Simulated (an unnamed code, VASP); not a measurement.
**SnS: VASP beside the unnamed code**

One calculation is typed for both programs; each brings its own data sets and cutoff. How far apart do they land? The cell is taken from a series of VASP runs on this material, whose earlier steps may have relaxed, scaled or displaced it; both programs get it as it stands.

Method: plane waves, with VASP 6.6.1 beside it; relaxation of cell and atoms at PBE, in the unnamed code.

**1. Set-up**

Symmetry: Cmcm, No. 63, orthorhombic system. The conventional cell has a = 4.131 Å, b = 11.913 Å, c = 4.131 Å, α = 90.00°, β = 90.00°, γ = 90.00°. Nearest to Sn lie 5 S at 2.60 to 2.94 Å. Nearest to S lie 5 Sn at 2.60 to 2.94 Å. Farther neighbours and most contacts between anions are not listed.

Coordinates:

```cif
data_structure
_symmetry_space_group_name_H-M 'Cmcm'
_symmetry_Int_Tables_number 63
_cell_length_a 4.1309
_cell_length_b 11.9130
_cell_length_c 4.1308
_cell_angle_alpha 90.000
_cell_angle_beta 90.000
_cell_angle_gamma 90.000
_cell_volume 203.29
loop_
_atom_site_label
_atom_site_type_symbol
_atom_site_symmetry_multiplicity
_atom_site_Wyckoff_symbol
_atom_site_fract_x
_atom_site_fract_y
_atom_site_fract_z
_atom_site_occupancy
Sn1 Sn 4 c 0.50000 0.37178 0.25000 1
S1 S 4 c 0.50000 0.15387 0.25000 1
```

**2. The unnamed code: relaxation of cell and atoms, PBE**

The unnamed code runs on its default PAW (the set named soft_2) files.

The relaxed volume is the usual yardstick between codes: its relative difference is about their pressure difference at one cell divided by the bulk modulus.

Input file input.yaml:

```yaml
crystal:
  lattice:
    - [2.0654708773, -5.9565214846, 0.0]
    - [2.0654708773, 5.9565214846, 0.0]
    - [0.0, 0.0, 4.1308241441]
  atoms:
    - { symbol: Sn, position: [0.12821784, 0.87178216, 0.75] }
    - { symbol: Sn, position: [0.87178216, 0.12821784, 0.25] }
    - { symbol: S, position: [0.3461255, 0.6538745, 0.75] }
    - { symbol: S, position: [0.6538745, 0.3461255, 0.25] }
hamiltonian:
  xc: pbe
  pseudopotentials: { kind: paw }
kpoints:
  mp_grid: { grid: [6, 6, 6] }
scf:
  occupations: { method: gaussian, width: 0.03 }
relax:
  f_tol: 0.01
  max_steps: 60
  cell: { stress_tol: 0.05 }
output:
  forces: true
  stress: true
  write_density: true
  write_potential: true
  elf: true
  volumetric_format: npy
```

Run with:

```
dft run input.yaml --threads 4 --pin off --max-ram 9216MiB --backend cpu --events-out ev --progress --plain --runs-dir out
```

Numbers of over 12 decimals in the logs are rounded to 6 here.

Output:

```text
Engine: dft, aarch64-unknown-linux-gnu
Pseudopotentials: kind: paw
Pseudopotential: Sn, paw, valence charge 14, recommended cutoff 420 eV (normal), Sn.paw
Pseudopotential: S, paw, valence charge 6, recommended cutoff 420 eV (normal), S.paw
Functional definition: PBE
  parameter kappa = 0.804
  parameter beta = 0.066725
  exchange = pbe_x(kappa = kappa, mu = beta*pi^2/3)
  correlation = pbe_c(beta = beta)
Crystal: 4 atoms, lattice volume = 101.643 Å³
Basis set: ecut = 420 eV, 1961 PW (Γ), exchange–correlation on 90×90×60 points (8 copies of the dense FFT grid, shifted against one another)
Bands: 24, of which v1, the nominal top of the filled ones, is band 20 counted from 1 (19 counted from 0)
Symmetry: 8 space group operations
Space group: Cmcm (ITA 63), of the structure as read, at distance tolerance 4.7e-5 Å
k-points: 52 of 216
Non-local potential: Sn, projectors of the file, l = 0: 2, l = 1: 2, l = 2: 2, l = 3: 2
Non-local potential: S, projectors of the file, l = 0: 2, l = 1: 2, l = 2: 2
PAW form: soft (Blöchl's): semilocal exchange-correlation on the pseudo side does not see the compensation charge
PAW one-centre angular grid: Sn, 590 points (default); XC on 64 Gauss nodes
PAW one-centre angular grid: S, 110 points (default); XC on 64 Gauss nodes
Initial density: superposition of atomic densities (neutral atoms: chi_scale 0, normalization atom), corrected by the library's trained network
Initial wavefunctions: pseudopotential atomic-orbital guess
Functional: x = pbe(κ = 0.804, μ = 0.219515), c = pbe(β = 0.066725)
SCF iter   1: F=—  HF=-13854.305001 eV  |F-HF|=—  |Δ(HF+E_count)|=         —  Δρ=1.26e-3  dr2=1.83e-3  ethr=1.77e-3  ⟨swp⟩=6.7  Hψ=6155  notcnv=0
preconditioner: auto → Resta (q_TF=auto, 2.336 Å⁻¹)  ε∞=3.1  [insulator: Δε(μ)=0.514 eV  Ē_g=16.106 eV  σ=0.030 eV  W_gap=1.00  n_scr=26 (ndim 8)  ℏωp=23.3 eV  f_vac=0.000  D(μ)=0.00/eV (n_scr^D=0)  ε∞_Penn≈3.1]
SCF iter   2: F=—  HF=-13854.303866 eV  |F-HF|=—  |Δ(HF+E_count)|=   1.14e-3  Δρ=6.53e-4  dr2=2.93e-4  ethr=4.58e-6  ⟨swp⟩=2.0  Hψ=2762  notcnv=0
SCF iter   3: F=—  HF=-13854.304053 eV  |F-HF|=—  |Δ(HF+E_count)|=   1.87e-4  Δρ=3.06e-4  dr2=6.12e-5  ethr=7.33e-7  ⟨swp⟩=2.0  Hψ=2253  notcnv=0
SCF iter   4: F=—  HF=-13854.304077 eV  |F-HF|=—  |Δ(HF+E_count)|=   2.38e-5  Δρ=6.46e-5  dr2=4.48e-6  ethr=1.53e-7  ⟨swp⟩=2.0  Hψ=1730  notcnv=0
SCF iter   5: F=—  HF=-13854.304080 eV  |F-HF|=—  |Δ(HF+E_count)|=   3.90e-6  Δρ=1.59e-5  dr2=3.25e-7  ethr=1.12e-8  ⟨swp⟩=2.2  Hψ=1772  notcnv=0
SCF iter   6: F=-13854.304081 eV  HF=-13854.304081 eV  |F-HF|=7.79e-10  |Δ(HF+E_count)|=   1.15e-7  Δρ=4.42e-6  dr2=1.97e-8  ethr=2.50e-10  ⟨swp⟩=9.2  Hψ=8451  notcnv=0
SCF 1 converged in 6 iterations: F = -13854.304081 eV  dr2 = 1.97e-8
  greatest PAW one-centre occupation: 0.992 electrons in one spin orbital (limit 2), on the Sn atom at site 1 (counted from 0), in its partial waves of l = 2
relax step   1: F+E_penalty+E_count = -13854.30408055 eV  Δ(F+E_penalty+E_count) = +0.000e0 eV  max|allowed force component| = 4.924e-2 eV/Å  Δτ_max = 0.0000 Å  P = -0.408 GPa  Ω = 101.643 Å³  (6 SCF iters, dr2 threshold 1.00e-7 eV, accepted)
[...]
relax step   2: F+E_penalty+E_count = -13854.29936781 eV  Δ(F+E_penalty+E_count) = +4.713e-3 eV  max|allowed force component| = 1.333e-1 eV/Å  Δτ_max = 0.0549 Å  P = +0.601 GPa  Ω = 100.287 Å³  energy of the carried Pulay correction = +2.283e-4 eV  (5 SCF iters, dr2 threshold 4.00e-7 eV, rejected (line search))
[...]
relax step   3: F+E_penalty+E_count = -13854.30694532 eV  Δ(F+E_penalty+E_count) = -2.865e-3 eV  max|allowed force component| = 1.520e-2 eV/Å  Δτ_max = 0.0238 Å  P = +0.021 GPa  Ω = 100.695 Å³  energy of the carried Pulay correction = +1.594e-4 eV  (9 SCF iters, accepted)
[...]
relax step   4: F+E_penalty+E_count = -13854.30695405 eV  Δ(F+E_penalty+E_count) = -8.727e-6 eV  max|allowed force component| = 6.257e-3 eV/Å  Δτ_max = 0.0028 Å  P = -0.045 GPa  Ω = 100.717 Å³  energy of the carried Pulay correction = +1.556e-4 eV  (4 SCF iters, dr2 threshold 1.44e-8 eV, accepted)
[...]
relax step   5: F+E_penalty+E_count = -13854.30679171 eV  Δ(F+E_penalty+E_count) = +1.623e-4 eV  max|allowed force component| = 6.196e-3 eV/Å  Δτ_max = 0.0000 Å  P = -0.045 GPa  Ω = 100.717 Å³  stress off target by 4.75e-2 GPa  SCF on the basis re-selected at this cell (its energy is not comparable with the rows above)  (5 SCF iters)
basis re-selected at this cell: Δ(F+E_penalty+E_count) = +1.623e-4 eV, ΔP = +0.000 GPa vs the last step (what re-selecting the basis moved, of the pressure what is left beyond the Pulay correction that the steps carried, after the strain that the cell walked since its last selection, with what the two solves' SCF thresholds leave and, on support functions, any second-order correction that the steps lacked; it is no m [...]
SCF converged after 5 iterations
Free energy (F): -13854.306792 eV
Harris-Foulkes:  -13854.306792 eV  (|F-HF|=1.09e-11)
Internal energy: -13854.306792 eV  (E = F + TS)
E sigma→0 (E₀):  -13854.306792 eV
Fermi energy:    8.028409 eV
--- Per-component energies (eV) ---
  E_band       = -221.121997
  E_kinetic    = 582.126222
  E_local      = -2230.756537  (includes V_loc(G=0)·N_el)
  E_nonlocal   = -8.496795
  E_hartree    = 1256.675227
  E_xc         = -960.055616
  E_vxc        = -367.059277  (∫ρ·V_xc dr)
  E_paw        = -9467.025252  (= ΣΔE_a)
  E_vpaw       = -710.286131  (= ΣTr[D̂ρ^β])
  E_aug_tail   = 0.000002  (compensation charges beyond the density's cutoff)
  E_ewald      = -3026.774043
  E_smearing   = -0.000000  (= −TS)
  E_closure    = -0.000000  (closes the sum)
  Σ components = -13854.306792   (vs F -13854.306792, Δ=0.00e0)
--- Forces (eV/Å), atoms counted from 1 ---
  atom   1  Sn     0.00000000     0.00057330     0.00000000
  atom   2  Sn     0.00000000    -0.00057330     0.00000000
  atom   3  S      0.00000000     0.00619637     0.00000000
  atom   4  S      0.00000000    -0.00619637     0.00000000
  max |Σ_I F_I| component: 8.67e-19 eV/Å
--- Stress (GPa, compression-positive) ---
       -0.046868       0.000000       0.000000
        0.000000      -0.039494       0.000000
        0.000000       0.000000      -0.047478
  P = ⅓ Tr σ = -0.0446 GPa (-0.446 kbar)
--- Band table (eV; the first three rows and the last of 52) ---
  k-point 0: bands = [... 16 lower, 4.4729, 5.4736, 5.8216, 7.1923, 11.4784, 11.9396, 11.9647, 12.7690]
  k-point 1: bands = [... 16 lower, 4.6727, 5.6245, 6.2574, 7.0215, 11.1324, 11.1355, 11.4604, 12.2754]
  k-point 2: bands = [... 16 lower, 5.2099, 5.9147, 6.8849, 7.0611, 9.7295, 9.9138, 9.9773, 10.8702]
  k-point 51: bands = [... 16 lower, 5.7565, 5.7565, 6.8741, 6.8741, 9.5814, 9.5814, 10.1972, 10.1972]
--- Relaxed structure (4 steps of the walk, 3 accepted, 1 SCFs on fresh bases) ---
  F+E_penalty+E_count = -13854.30679171 eV   max|allowed force component| = 6.196e-3 eV/Å   (the final SCF, on the basis selected at the relaxed cell)
  cell:  # Å, volume = 100.7170 Å³
    - [2.059383, -5.931688, 0.0]
    - [2.059383, 5.931688, 0.0]
    - [0.0, 0.0, 4.122470]
  atoms:
    - { symbol: Sn, position: [0.129122, 0.870878, 0.750000] }
    - { symbol: Sn, position: [0.870878, 0.129122, 0.250000] }
    - { symbol: S, position: [0.348355, 0.651645, 0.750000] }
    - { symbol: S, position: [0.651645, 0.348355, 0.250000] }
```

Wall time 13 s (4 threads of Arm Neoverse V1, shared host); peak memory 0.49 GiB; 50 s of CPU time.

**3. VASP: relaxation of cell and atoms, PBE**

The same cell, functional, mesh and smearing now go to VASP, with its own data sets and cutoff.

Lines of VASP's logs that name or quote its potential files are left out.

Input file INCAR:

```
SYSTEM = SnS
PREC = Accurate
ENCUT = 450
EDIFF = 1E-06
NELM = 100
ISMEAR = 0
SIGMA = 0.03
LREAL = .FALSE.
ALGO = Normal
GGA = PE
NBANDS = 26
LORBIT = 11
LWAVE = .FALSE.
LCHARG = .FALSE.
KPAR = 4
IBRION = 2
NSW = 50
ISIF = 3
EDIFFG = -0.004
```

Input file POSCAR:

```
SnS
1.0
    2.0654708773     -5.9565214846      0.0000000000
    2.0654708773      5.9565214846      0.0000000000
    0.0000000000      0.0000000000      4.1308241441
Sn S
2 2
Direct
    0.1282178400      0.8717821600      0.7500000000
    0.8717821600      0.1282178400      0.2500000000
    0.3461255000      0.6538745000      0.7500000000
    0.6538745000      0.3461255000      0.2500000000
```

Input file KPOINTS:

```
Automatic mesh
0
Gamma
6 6 6
0 0 0
```

The projector-augmented-wave data sets are Sn_d and S (PBE family, release 64).

Run with:

```
mpirun -np 4 vasp_std
```

Output:

```text
[banner, memory and clock lines left out]
running    4 mpi-ranks, on    1 nodes
 distrk:  each k-point on    1 cores,    4 groups
 distr:  one band on    1 cores,    1 groups

 POSCAR found type information on POSCAR SnS
 POSCAR found :  2 types and       4 ions
 LDA part: xc-table for (Slater+PW92), standard interpolation
 POSCAR, INCAR and KPOINTS ok, starting setup
 FFT: planning ... GRIDC
 FFT: planning ... GRID_SOFT
 FFT: planning ... GRID
 WAVECAR not read
 entering main loop
       N       E                     dE             d eps       ncg     rms          rms(c)
DAV:   1     0.346676545626E+03    0.34668E+03   -0.18438E+04  2736   0.185E+03
DAV:   2     0.293336402408E+02   -0.31734E+03   -0.31084E+03  2816   0.457E+02
DAV:   3    -0.163036761303E+02   -0.45637E+02   -0.45023E+02  3400   0.158E+02
DAV:   4    -0.183536353152E+02   -0.20500E+01   -0.20416E+01  3172   0.353E+01
DAV:   5    -0.184135560546E+02   -0.59921E-01   -0.59838E-01  3590   0.637E+00    0.757E+00
DAV:   6    -0.176557627628E+02    0.75779E+00   -0.20983E+00  3596   0.797E+00    0.507E+00
DAV:   7    -0.176621349888E+02   -0.63722E-02   -0.39430E-01  3360   0.282E+00    0.267E+00
DAV:   8    -0.176637281696E+02   -0.15932E-02   -0.47058E-02  3536   0.157E+00    0.251E-01
DAV:   9    -0.176625108237E+02    0.12173E-02   -0.91573E-03  3618   0.631E-01    0.115E-01
DAV:  10    -0.176627555171E+02   -0.24469E-03   -0.90614E-04  2970   0.162E-01    0.608E-02
DAV:  11    -0.176628093614E+02   -0.53844E-04   -0.13397E-04  3600   0.780E-02    0.211E-02
DAV:  12    -0.176628076849E+02    0.16765E-05   -0.19349E-05  3108   0.241E-02    0.697E-03
DAV:  13    -0.176628079397E+02   -0.25483E-06   -0.41979E-06  2580   0.149E-02
   1 F= -.17662808E+02 E0= -.17662808E+02  d E =-.176628E+02
[... from here on, the cycles between the ionic steps are left out ...]
   2 F= -.17664597E+02 E0= -.17664597E+02  d E =-.178934E-02
   3 F= -.17664601E+02 E0= -.17664601E+02  d E =-.179334E-02
   4 F= -.17664888E+02 E0= -.17664888E+02  d E =-.286720E-03
   5 F= -.17664890E+02 E0= -.17664890E+02  d E =-.288298E-03
   6 F= -.17665132E+02 E0= -.17665132E+02  d E =-.242448E-03
   7 F= -.17665616E+02 E0= -.17665616E+02  d E =-.726682E-03
   8 F= -.17665558E+02 E0= -.17665558E+02  d E =-.668311E-03
   9 F= -.17665742E+02 E0= -.17665742E+02  d E =-.852680E-03
  10 F= -.17665746E+02 E0= -.17665746E+02  d E =-.363666E-05
  11 F= -.17665805E+02 E0= -.17665805E+02  d E =-.622611E-04
  12 F= -.17665843E+02 E0= -.17665843E+02  d E =-.388585E-04
  13 F= -.17665847E+02 E0= -.17665847E+02  d E =-.424951E-04
  14 F= -.17665815E+02 E0= -.17665815E+02  d E =-.109092E-04
 curvature:  -0.73 expect dE=-0.386E-05 dE for cont linesearch -0.227E-06
 ZBRENT: interpolating
 opt :   1.1894  next Energy=   -17.665816 (dE=-0.111E-04)
 bond charge predicted
       N       E                     dE             d eps       ncg     rms          rms(c)
DAV:   1    -0.176658155918E+02   -0.19630E-06   -0.43728E-05  2798   0.387E-02    0.361E-03
DAV:   2    -0.176658155856E+02    0.62337E-08   -0.23126E-06  1872   0.145E-02
  15 F= -.17665816E+02 E0= -.17665816E+02  d E =-.110660E-04
 curvature:  -0.60 expect dE=-0.206E-05 dE for cont linesearch -0.114E-07
 trial: gam= 0.19364 g(F)=  0.203E-06 g(S)=  0.325E-05 ort = 0.702E-06 (trialstep = 0.187E+01)
 search vector abs. value=  0.469E-05
 reached required accuracy - stopping structural energy minimisation
```

Parts of OUTCAR (step 3):

```text
ion  position               nearest neighbor table
   1  0.128  0.872  0.750-   3 2.60   4 2.94   4 2.94   4 2.94   4 2.94   2 3.69   2 3.69
   2  0.872  0.128  0.250-   4 2.60   3 2.94   3 2.94   3 2.94   3 2.94   1 3.69   1 3.69
   3  0.346  0.654  0.750-   1 2.60   2 2.94   2 2.94   2 2.94   2 2.94
   4  0.654  0.346  0.250-   2 2.60   1 2.94   1 2.94   1 2.94   1 2.94

  LATTYP: Found a base centered orthorhombic cell.
 ALAT       =     4.1309417546
 B/A-ratio  =     2.8838564368
 C/A-ratio  =     0.9999715294

 Subroutine GETGRP returns: Found  8 space group operations
 (whereof  4 operations were pure point group operations)

The static configuration has the point symmetry C_2h.
 The point group associated with its full space group is D_2h.

 Found     52 irreducible k-points:

   k-points           NKPTS =     52   k-points in BZ     NKDIM =     52   number of bands    NBANDS=     26

   dimension x,y,z NGX =    48 NGY =   48 NGZ =   30
   dimension x,y,z NGXF=    96 NGYF=   96 NGZF=   60

   ENCUT  =  450.0 eV  33.07 Ry    5.75 a.u.  10.90 10.90  7.14*2*pi/ulx,y,z

   NELECT =      40.0000    total number of electrons

 k-points in reciprocal lattice and weights: Automatic mesh
   0.00000000  0.00000000  0.00000000       0.005
   0.16666667  0.00000000  0.00000000       0.019
   0.33333333  0.00000000  0.00000000       0.019
   0.50000000  0.00000000  0.00000000       0.009
   0.16666667  0.16666667  0.00000000       0.009
   0.33333333  0.16666667  0.00000000       0.019
   0.50000000  0.16666667  0.00000000       0.019
  -0.33333333  0.16666667  0.00000000       0.019
  -0.16666667  0.16666667  0.00000000       0.009
[...]
-0.33333333  0.33333333  0.50000000       0.009
   0.50000000  0.50000000  0.50000000       0.005

 average (electrostatic) potential at core
       1-101.1283       2-101.1283       3 -85.4747       4 -85.4747

 E-fermi :   6.0362

 k-point     1 :       0.0000    0.0000    0.0000
  band No.  band energies     occupation
    ...
     16       2.2439      2.00000
     17       2.4977      2.00000
     18       3.4983      2.00000
     19       3.8470      2.00000
     20       5.2246      2.00000
     21       9.5127      0.00000
     22       9.9746      0.00000
     23      10.0007      0.00000
     24      10.8031      0.00000
     25      10.8959      0.00000
    ...

 k-point     2 :       0.1667    0.0000    0.0000
  band No.  band energies     occupation
    ...
     16       2.4684      2.00000
     17       2.9000      2.00000
     18       3.9473      2.00000
     19       4.2954      2.00000
     20       5.1637      2.00000
     21       8.3278      0.00000
     22       9.6225      0.00000
     23       9.8431      0.00000
     24      10.2081      0.00000
     25      10.2663      0.00000
    ...

 k-point     3 :       0.3333    0.0000    0.0000
  band No.  band energies     occupation
    ...
     16       3.0785      2.00000
     17       3.4868      2.00000
     18       4.0947      2.00000
     19       4.9466      2.00000
     20       5.3687      2.00000
     21       7.1320      0.00000
     22       8.1181      0.00000
     23       8.5387      0.00000
     24       9.0254      0.00000
     25       9.4728      0.00000
    ...

  Total        0.0072658     -0.0093294     -0.0113793      0.0000000     -0.0000000      0.0000000
  in kB        0.1158114     -0.1487029     -0.1813759      0.0000000     -0.0000000      0.0000000
  external PRESSURE =      -0.0714225 kB  Pullay stress =       0.0000000 kB

  energy-cutoff  :      450.00
  volume of cell :      100.52
      direct lattice vectors                 reciprocal lattice vectors
     2.058095129 -5.926233959  0.000000000     0.242943095 -0.084370614 -0.000000000
     2.058095129  5.926233959 -0.000000000     0.242943095  0.084370614  0.000000000
     0.000000000 -0.000000000  4.120698801     0.000000000  0.000000000  0.242677286

 POSITION                                       TOTAL-FORCE (eV/Angst)
 -----------------------------------------------------------------------------------
      2.05810      4.39778      3.09052         0.000000      0.001036     -0.000000
      2.05810     -4.39778      1.03017         0.000000     -0.001036      0.000000
      2.05810      1.79726      3.09052         0.000000      0.001017     -0.000000
      2.05810     -1.79726      1.03017         0.000000     -0.001017      0.000000
 -----------------------------------------------------------------------------------
    total drift:                                0.000000      0.000000      0.000000

  FREE ENERGIE OF THE ION-ELECTRON SYSTEM (eV)
  ---------------------------------------------------
  free  energy   TOTEN  =       -17.6658155856 eV

  energy  without entropy=      -17.6658155856  energy(sigma->0) =      -17.66581559

 reached required accuracy - stopping structural energy minimisation

 total charge
# of ion       s       p       d       tot
------------------------------------------
    1        1.365   0.680  10.000  12.045
    2        1.365   0.680  10.000  12.045
    3        1.354   2.332   0.000   3.686
    4        1.354   2.332   0.000   3.686
--------------------------------------------------
tot          5.437   6.025  20.000  31.462

[... 3 further parts left out ...]
```

The run keeps the 8 symmetry operations of its start, so it cannot find a distortion of lower symmetry.

**4. Differences**

Known differences besides the potentials themselves: both relaxations stop at a tolerance, which leaves soft axes loose, and VASP keeps its plane-wave basis; the cutoff is 420 eV in the unnamed code and 450 eV in VASP; VASP leaves aspherical gradient terms in its spheres out (LASPH is not set), the unnamed code keeps them; the unnamed code adds a Pulay correction to the stress that steers its cell, VASP none. Total energies have different zeros and are not compared.

Compared:

```csv
quantity,unnamed code,VASP,difference
volume (Å³),100.72,100.52,+0.20 %
"edge a after relaxation, in the typed setting (Å)",6.279,6.273,+0.09 %
"edge c after relaxation, in the typed setting (Å)",4.122,4.121,+0.04 %
```

The walks stopped with -0.04 GPa left in the unnamed code and -0.01 GPa in VASP; each walk ends within a tolerance, so the volume difference is uncertain by about these residues over the bulk modulus, most in soft cells.

**5. Summary of results**

| Quantity | Value |
| --- | --- |
| difference in volume (relaxation of cell and atoms, PBE) | 0.20 % |

What this shows: The difference in volume is 0.20 % (relaxation of cell and atoms, PBE), within the 1.2 % picked in this series as the mark of a large difference, as far as the stopping tolerances let one tell. Such differences can come from data sets, numerical settings and the points named under the comparisons, not from the functional's error against experiment.

[Lines on the potential files, build, host, timing and source positions are cut from VASP's logs without a mark.]

[Logs are printed without paths, hosts, clocks, repeated set-up lines and the standing remarks that a program may print on its own settings, such as how far it seeks lower states.]

[Hosts, paths, dates, database ids (printed as entryN), source tags and the programs' standing remarks are cut or masked in the printed files.]
